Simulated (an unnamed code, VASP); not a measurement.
# MnSe in two plane-wave programs, part 2 of 2

One calculation is typed for both programs; each brings its own data sets and cutoff. How far apart do they land?  The cell comes out of the VASP series on this material, whose earlier steps may have relaxed, scaled or displaced it; both programs get it as it stands.

VASP 6.6.1 and the unnamed code.

So far: The structure; VASP: relaxation of cell and atoms, r2SCAN.

## 3. The unnamed code: relaxation of cell and atoms, r2SCAN

Level of this step: the unnamed code beside VASP: Kohn-Sham DFT, plane waves, r2SCAN (unnamed code).

The unnamed code runs on its default PAW (the set named soft_2) files.

The same cell, functional, mesh and smearing now go to the unnamed code, which takes its cutoff from its data sets.

The input, input.yaml:

```yaml
crystal:
  lattice:
    - [0.0, 2.72, 2.72]
    - [2.72, 0.0, 2.72]
    - [5.44, 5.44, 0.0]
  atoms:
    - { symbol: Mn, position: [0.0, 0.0, 0.0], spin: 4.37 }
    - { symbol: Mn, position: [0.0, 0.0, 0.5], spin: -4.37 }
    - { symbol: Se, position: [0.5, 0.5, 0.25] }
    - { symbol: Se, position: [0.5, 0.5, 0.75] }
hamiltonian:
  xc: r2scan
  pseudopotentials: { kind: paw }
magnetization:
  spin_polarized: true
kpoints:
  mp_grid: { grid: [7, 7, 7] }
scf:
  occupations: { method: gaussian, width: 0.05 }
relax:
  f_tol: 0.01
  max_steps: 60
  cell: { stress_tol: 0.05 }
output:
  forces: true
  stress: true
```

Run with:

```console
$ dft run input.yaml --threads 4 --pin off --max-ram 9216MiB --backend cpu --events-out ev --progress --plain --runs-dir out
```

Numbers of over 12 decimals in the logs are rounded to 6 here.

What it wrote:

```text
Engine: dft, aarch64-unknown-linux-gnu
Pseudopotentials: kind: paw
Pseudopotential: Mn, paw, valence charge 15, recommended cutoff 500 eV (meta_gga), Mn.paw
Pseudopotential: Se, paw, valence charge 16, recommended cutoff 500 eV (meta_gga), Se.paw
Functional definition: r2SCAN
  parameter k0 = 0.174
  parameter k1 = 0.065
  parameter a1 = 4.9479
  exchange = r2scan_x(k0 = k0, k1 = k1, a1 = a1)
  correlation = r2scan_c
Crystal: 4 atoms, lattice volume = 80.495 Å³
Basis set: ecut = 500 eV, 1973 PW (Γ), exchange–correlation on 120×120×240 points (64 copies of the dense FFT grid, shifted against one another)
Bands: 43, of which v1, the nominal top of the filled ones, is band 31 counted from 1 (30 counted from 0)
Symmetry: 12 space group operations
Space group: R-3m (ITA 166), of the structure as read, at distance tolerance 4.3e-5 Å
Magnetic group: BNS 166.102 (UNI 1332), of the structure as read, at distance tolerance 4.3e-5 Å
k-points: 44 of 343
Non-local potential: Mn, projectors of the file, l = 0: 3, l = 1: 2, l = 2: 3, l = 3: 1
Non-local potential: Se, projectors of the file, l = 0: 2, l = 1: 2, l = 2: 3, l = 3: 1
PAW form: soft (Blöchl's): semilocal exchange-correlation on the pseudo side does not see the compensation charge
PAW frozen core: Mn, regenerated for the run's functional (the file was generated under x = pbe(κ = 0.804, μ = 0.219515), c = pbe(β = 0.066725))
PAW frozen core: Se, regenerated for the run's functional (the file was generated under x = pbe(κ = 0.804, μ = 0.219515), c = pbe(β = 0.066725))
PAW one-centre angular grid: Mn, 590 points (default); XC on 160 Gauss nodes
PAW one-centre angular grid: Se, 590 points (default); XC on 160 Gauss nodes
Initial density: superposition of atomic densities (chi_scale 0.1, normalization cell, long waves kept (reshape's long-wave potential 0.00 eV rms))
Starting moments: Σ|m| = 8.74 μB on 2 of 4 sites
Starting magnetic order: antiferromagnet; a translation exchanges its spin sublattices: spin-degenerate at every k-point
Initial wavefunctions: pseudopotential atomic-orbital guess
Functional: x = r2scan, c = r2scan; τ floored in thin density (d = 2e-4 eV/Å³)
SCF iter   1: F=—  HF=-18769.062318 eV  |F-HF|=—  |Δ(HF+E_count)|=         —  Δρ=7.17e-2 (↑7.17e-2 ↓7.17e-2)  dr2=1.30e1  dr2_τ=2.39e-2  dr2_m=6.43e-1  M=0.000 μB ∫|m|=8.786 μB  β_m=0.30  ethr=3.10e-3  ⟨swp⟩=4.3  Hψ=6277  notcnv=0  defer=9
Mixer restart at iter 1: flushing history
preconditioner: auto → Resta (q_TF=auto, 2.612 Å⁻¹)  ε∞=5.9  [insulator: Δε(μ)=0.071 eV  Ē_g=9.531 eV  σ=0.050 eV  W_gap=0.68  n_scr=28 (ndim 8)  ℏωp=21.1 eV  f_vac=0.000  D(μ)=0.45/eV (n_scr^D=2)  ε∞_Penn≈5.9]
spin=Collinear: Resta preconditioning applied to the charge; magnetization (m = ρ↑ − ρ↓) channel mixes plain (no charge-response kernel on spin).
SCF iter   2: F=—  HF=-18767.965200 eV  |F-HF|=—  |Δ(HF+E_count)|=    1.10e0  Δρ=3.43e-2 (↑3.43e-2 ↓3.43e-2)  dr2=2.79e0  dr2_τ=3.21e-2  dr2_m=2.74e-1  M=0.000 μB ∫|m|=9.016 μB  β_m=0.30  ethr=3.10e-3  ⟨swp⟩=3.0  Hψ=4109  notcnv=0  defer=247  κ⁻¹=1.0e0(r=1)
SCF iter   3: F=—  HF=-18767.860354 eV  |F-HF|=—  |Δ(HF+E_count)|=   1.05e-1  Δρ=1.19e-2 (↑1.19e-2 ↓1.19e-2)  dr2=2.18e-1  dr2_τ=3.95e-3  dr2_m=3.59e-2  M=0.000 μB ∫|m|=9.119 μB  β_m=0.30  ethr=3.10e-3  ⟨swp⟩=3.0  Hψ=2961  notcnv=0  defer=251  κ⁻¹=1.2e-2(r=2)
SCF iter   4: F=—  HF=-18767.839191 eV  |F-HF|=—  |Δ(HF+E_count)|=         —  Δρ=7.17e-3 (↑7.17e-3 ↓7.17e-3)  dr2=5.51e-2  dr2_τ=1.32e-3  dr2_m=1.05e-2  M=0.000 μB ∫|m|=9.205 μB  β_m=0.30  ethr=3.52e-4  ⟨swp⟩=3.0  Hψ=2942  notcnv=0  defer=250
Mixer restart at iter 4: flushing history
SCF iter   5: F=—  HF=-18767.839882 eV  |F-HF|=—  |Δ(HF+E_count)|=   6.91e-4  Δρ=5.37e-3 (↑5.37e-3 ↓5.37e-3)  dr2=3.21e-2  dr2_τ=8.24e-4  dr2_m=7.21e-3  M=0.000 μB ∫|m|=9.219 μB  β_m=0.30  ethr=8.89e-5  ⟨swp⟩=2.0  Hψ=2484  notcnv=0  defer=250  κ⁻¹=1.0e0(r=1)
SCF iter   6: F=—  HF=-18767.854245 eV  |F-HF|=—  |Δ(HF+E_count)|=   1.44e-2  Δρ=1.19e-3 (↑1.19e-3 ↓1.19e-3)  dr2=2.33e-3  dr2_τ=4.64e-5  dr2_m=4.68e-4  M=0.000 μB ∫|m|=9.257 μB  β_m=0.30  ethr=5.17e-5  ⟨swp⟩=2.6  Hψ=3599  notcnv=0  defer=250  κ⁻¹=2.0e-2(r=2)
SCF iter   7: F=—  HF=-18767.854193 eV  |F-HF|=—  |Δ(HF+E_count)|=   5.20e-5  Δρ=5.73e-4 (↑5.73e-4 ↓5.73e-4)  dr2=1.10e-3  dr2_τ=8.41e-6  dr2_m=2.09e-5  M=0.000 μB ∫|m|=9.263 μB  β_m=0.30  ethr=3.76e-6  ⟨swp⟩=2.0  Hψ=3504  notcnv=0  defer=250  κ⁻¹=1.9e-3(r=3)
SCF iter   8: F=—  HF=-18767.853708 eV  |F-HF|=—  |Δ(HF+E_count)|=   4.85e-4  Δρ=3.70e-4 (↑3.70e-4 ↓3.70e-4)  dr2=3.26e-4  dr2_τ=3.87e-6  dr2_m=9.46e-6  M=0.000 μB ∫|m|=9.263 μB  β_m=0.30  ethr=1.78e-6  ⟨swp⟩=2.7  Hψ=2737  notcnv=0  defer=250  κ⁻¹=1.0e-3(r=4)
SCF iter   9: F=—  HF=-18767.853569 eV  |F-HF|=—  |Δ(HF+E_count)|=   1.39e-4  Δρ=1.18e-4 (↑1.18e-4 ↓1.18e-4)  dr2=2.75e-5  dr2_τ=2.60e-7  dr2_m=8.99e-7  M=0.000 μB ∫|m|=9.260 μB  β_m=0.30  ethr=5.26e-7  ⟨swp⟩=2.1  Hψ=3537  notcnv=0  defer=249  κ⁻¹=4.5e-5(r=5)
SCF iter  10: F=—  HF=-18767.853594 eV  |F-HF|=—  |Δ(HF+E_count)|=   2.55e-5  Δρ=7.15e-5 (↑7.15e-5 ↓7.15e-5)  dr2=1.14e-5  dr2_τ=9.41e-8  dr2_m=7.54e-7  M=0.000 μB ∫|m|=9.260 μB  β_m=0.30  ethr=4.43e-8  ⟨swp⟩=1.2  Hψ=1910  notcnv=0  defer=249  κ⁻¹=2.3e-5(r=6)
SCF iter  11: F=—  HF=-18767.853595 eV  |F-HF|=—  |Δ(HF+E_count)|=   1.20e-6  Δρ=4.08e-5 (↑4.08e-5 ↓4.08e-5)  dr2=1.11e-6  dr2_τ=1.67e-8  dr2_m=9.36e-7  M=0.000 μB ∫|m|=9.259 μB  β_m=0.30  ethr=1.85e-8  ⟨swp⟩=2.0  Hψ=3212  notcnv=0  defer=249  κ⁻¹=3.7e-6(r=7)
SCF iter  12: F=—  HF=-18767.853598 eV  |F-HF|=—  |Δ(HF+E_count)|=   2.18e-6  Δρ=8.62e-6 (↑8.62e-6 ↓8.62e-6)  dr2=1.50e-7  dr2_τ=2.77e-9  dr2_m=4.63e-9  M=0.000 μB ∫|m|=9.259 μB  β_m=0.30  ethr=1.79e-9  ⟨swp⟩=2.0  Hψ=3256  notcnv=0  defer=249  κ⁻¹=4.9e-8(r=8)
SCF iter  13: F=—  HF=-18767.853597 eV  |F-HF|=—  |Δ(HF+E_count)|=   1.39e-7  Δρ=5.30e-6 (↑5.30e-6 ↓5.30e-6)  dr2=5.23e-8  dr2_τ=1.27e-9  dr2_m=1.61e-9  M=0.000 μB ∫|m|=9.259 μB  β_m=0.30  ethr=2.43e-10  ⟨swp⟩=2.0  Hψ=2831  notcnv=0  defer=249  κ⁻¹=6.6e-8(r=8)
SCF iter  14: F=-18767.853597 eV  HF=-18767.853597 eV  |F-HF|=1.77e-8  |Δ(HF+E_count)|=   1.11e-8  Δρ=2.38e-6 (↑2.38e-6 ↓2.38e-6)  dr2=1.49e-8  dr2_τ=7.54e-11  dr2_m=1.53e-9  M=0.000 μB ∫|m|=9.259 μB  ethr=8.43e-11  ⟨swp⟩=2.8  Hψ=5924  notcnv=0
SCF 1 converged in 14 iterations: F = -18767.853597 eV  dr2 = 1.49e-8
  greatest PAW one-centre occupation: 1.005 electrons in one spin orbital (limit 2), on the Mn atom at site 1 (counted from 0), in its partial waves of l = 1
relax step   1: F+E_penalty+E_count = -18767.85359739 eV  Δ(F+E_penalty+E_count) = +0.000e0 eV  max|allowed force component| = 1.010e-28 eV/Å  Δτ_max = 0.0000 Å  P = -0.692 GPa  Ω = 80.495 Å³  (14 SCF iters, dr2 threshold 1.00e-7 eV, accepted)
[...]
relax step   2: F+E_penalty+E_count = -18767.85554007 eV  Δ(F+E_penalty+E_count) = -1.943e-3 eV  max|allowed force component| = 2.029e-28 eV/Å  Δτ_max = 0.0000 Å  P = +0.286 GPa  Ω = 79.407 Å³  energy of the carried Pulay correction = +4.683e-4 eV  (8 SCF iters, dr2 threshold 4.00e-7 eV, accepted)
[...]
relax step   3: F+E_penalty+E_count = -18767.85570625 eV  Δ(F+E_penalty+E_count) = -1.662e-4 eV  max|allowed force component| = 2.533e-29 eV/Å  Δτ_max = 0.0000 Å  P = -0.003 GPa  Ω = 79.720 Å³  energy of the carried Pulay correction = +3.328e-4 eV  (7 SCF iters, dr2 threshold 3.23e-7 eV, accepted)
[...]
relax step   4: F+E_penalty+E_count = -18767.85539663 eV  Δ(F+E_penalty+E_count) = +3.096e-4 eV  max|allowed force component| = 1.266e-29 eV/Å  Δτ_max = 0.0000 Å  P = -0.006 GPa  Ω = 79.720 Å³  stress off target by 1.21e-2 GPa  SCF on the basis re-selected at this cell (its energy is not comparable with the rows above)  (11 SCF iters)
basis re-selected at this cell: Δ(F+E_penalty+E_count) = +3.096e-4 eV, ΔP = -0.003 GPa vs the last step (what re-selecting the basis moved, of the pressure what is left beyond the Pulay correction that the steps carried, after the strain that the cell walked since its last selection, with what the two solves' SCF thresholds leave and, on support functions, any second-order correction that the steps lacked; it is no m [...]
SCF converged after 11 iterations
Stability not checked: this state was not tested for a lower state beside it, because the mixer in use, unlike msr1, does not test its closes by its own steps (another_mixer; see scf.mixing.algorithm and scf.lower_state_search)
Magnetization: 0.0000 μB (31.0000 up, 31.0000 down)
Absolute magnetization: 9.2463 μB (∫|ρ↑−ρ↓|, with the PAW one-centre terms)
Spin contamination: 4.8448 ħ² per cell (⟨S²⟩ above its minimum at these occupations)
Per-site moments (μB) at R_I (Å): [(4.371549, 1.118392), (-4.371549, 1.118392), (1.2945691891611007e-18, 1.118392), (1.4975955127934146e-18, 1.118392)]
Free energy (F): -18767.855397 eV
Harris-Foulkes:  -18767.855397 eV  (|F-HF|=1.09e-11)
Internal energy: -18767.855397 eV  (E = F + TS)
E sigma→0 (E₀):  -18767.855397 eV
Fermi energy:    11.417623 eV
--- Per-component energies (eV) ---
  E_band       = -1346.054060
  E_kinetic    = 838.015369
  E_local      = -8787.975360  (includes V_loc(G=0)·N_el)
  E_nonlocal   = -679.204609
  E_hartree    = 4010.547108
  E_xc         = -411.276038
  E_vxc        = -526.263051  (∫ρ·V_xc dr)
  E_paw        = -6488.522394  (= ΣΔE_a)
  E_vpaw       = -243.182511  (= ΣTr[D̂ρ^β])
  E_aug_tail   = -0.000438  (compensation charges beyond the density's cutoff)
  E_vtau       = 31.462355  (kinetic-family band-sum trace: ∫τ·v_τ [+ j·A + Jᵃ·Aᵃ] dr)
  E_ewald      = -7245.343407
  E_core_change = -4.095627  (= ΣΔE_core)
  E_smearing   = -0.000000  (= −TS)
  E_closure    = 0.000000  (closes the sum)
  Σ components = -18767.855397   (vs F -18767.855397, Δ=0.00e0)
--- Forces (eV/Å), atoms counted from 1 ---
  atom   1  Mn    -0.00000000     0.00000000     0.00000000
  atom   2  Mn     0.00000000     0.00000000    -0.00000000
  atom   3  Se    -0.00000000    -0.00000000     0.00000000
  atom   4  Se     0.00000000     0.00000000    -0.00000000
  max |Σ_I F_I| component: 7.57e-29 eV/Å
--- Stress (GPa, compression-positive) ---
       -0.005527      -0.003264       0.003264
       -0.003264      -0.005527       0.003264
        0.003264       0.003264      -0.005527
  P = ⅓ Tr σ = -0.0055 GPa (-0.055 kbar)
--- Relaxed structure (3 steps of the walk, 3 accepted, 1 SCFs on fresh bases) ---
  F+E_penalty+E_count = -18767.85539663 eV   max|allowed force component| = 1.266e-29 eV/Å   (the final SCF, on the basis selected at the relaxed cell)
  cell:  # Å, volume = 79.7202 Å³
    - [-4.336808689942018e-19, 2.713479, 2.713479]
    - [2.713479, -2.6020852139652106e-18, 2.713479]
    - [5.418048, 5.418048, 0.00891004]
  atoms:
    - { symbol: Mn, position: [0, 0, 0] }
    - { symbol: Mn, position: [0, 0, 0.5] }
    - { symbol: Se, position: [0.500000, 0.500000, 0.250000] }
    - { symbol: Se, position: [0.500000, 0.500000, 0.75] }
```

Wall time 22 s (4 threads of Arm Neoverse V2, shared host); peak memory 0.85 GiB.

## 4. Side by side

Known differences besides the PAW data sets themselves: VASP keeps PBE cores, the unnamed code makes them for the functional; both relaxations stop at a tolerance, which leaves soft axes loose, and VASP keeps its plane-wave basis; the data sets hold 62 valence electrons in the unnamed code (default PAW (the set named soft_2) files) and 38 in VASP; the cutoff is 500 eV in the unnamed code and 400 eV in VASP; the unnamed code adds a Pulay correction to the stress that steers its cell, VASP none; site moments are counted in spheres of each program's own size. Total energies have different zeros and are not compared.

Compared:

```csv
quantity,unnamed code,VASP,difference
volume (Å³),79.72,79.20,+0.65 %
"edge a after relaxation, in the typed setting (Å)",3.837,3.827,+0.27 %
"edge c after relaxation, in the typed setting (Å)",7.662,7.650,+0.16 %
moment on Mn1 (μB),4.37,4.36,+0.02
moment on Mn2 (μB),-4.37,-4.36,-0.02
```

The walks stopped with -0.01 GPa left in the unnamed code and -0.04 GPa in VASP; each walk ends within a tolerance, so the volume difference is uncertain by about these residues over the bulk modulus, most in soft cells.

## 5. Summary of results

| Property | Result |
| --- | --- |
| difference in volume (relaxation of cell and atoms, r2SCAN) | 0.65 % |

The difference in volume is 0.65 % (relaxation of cell and atoms, r2SCAN), within the 1.2 % picked in this series as the mark of a large difference, as far as the stopping tolerances let one tell. How closely two codes agree says nothing of how well the functional describes the real material.

[Lines on the potential files, build, host, timing and source positions are cut from VASP's logs without a mark.]

[Logs are printed without paths, hosts, clocks, repeated set-up lines and the standing remarks that a program may print on its own settings, such as how far it seeks lower states.]

[Hosts, paths, dates, database ids (printed as entryN), source tags and the programs' standing remarks are cut or masked in the printed files.]
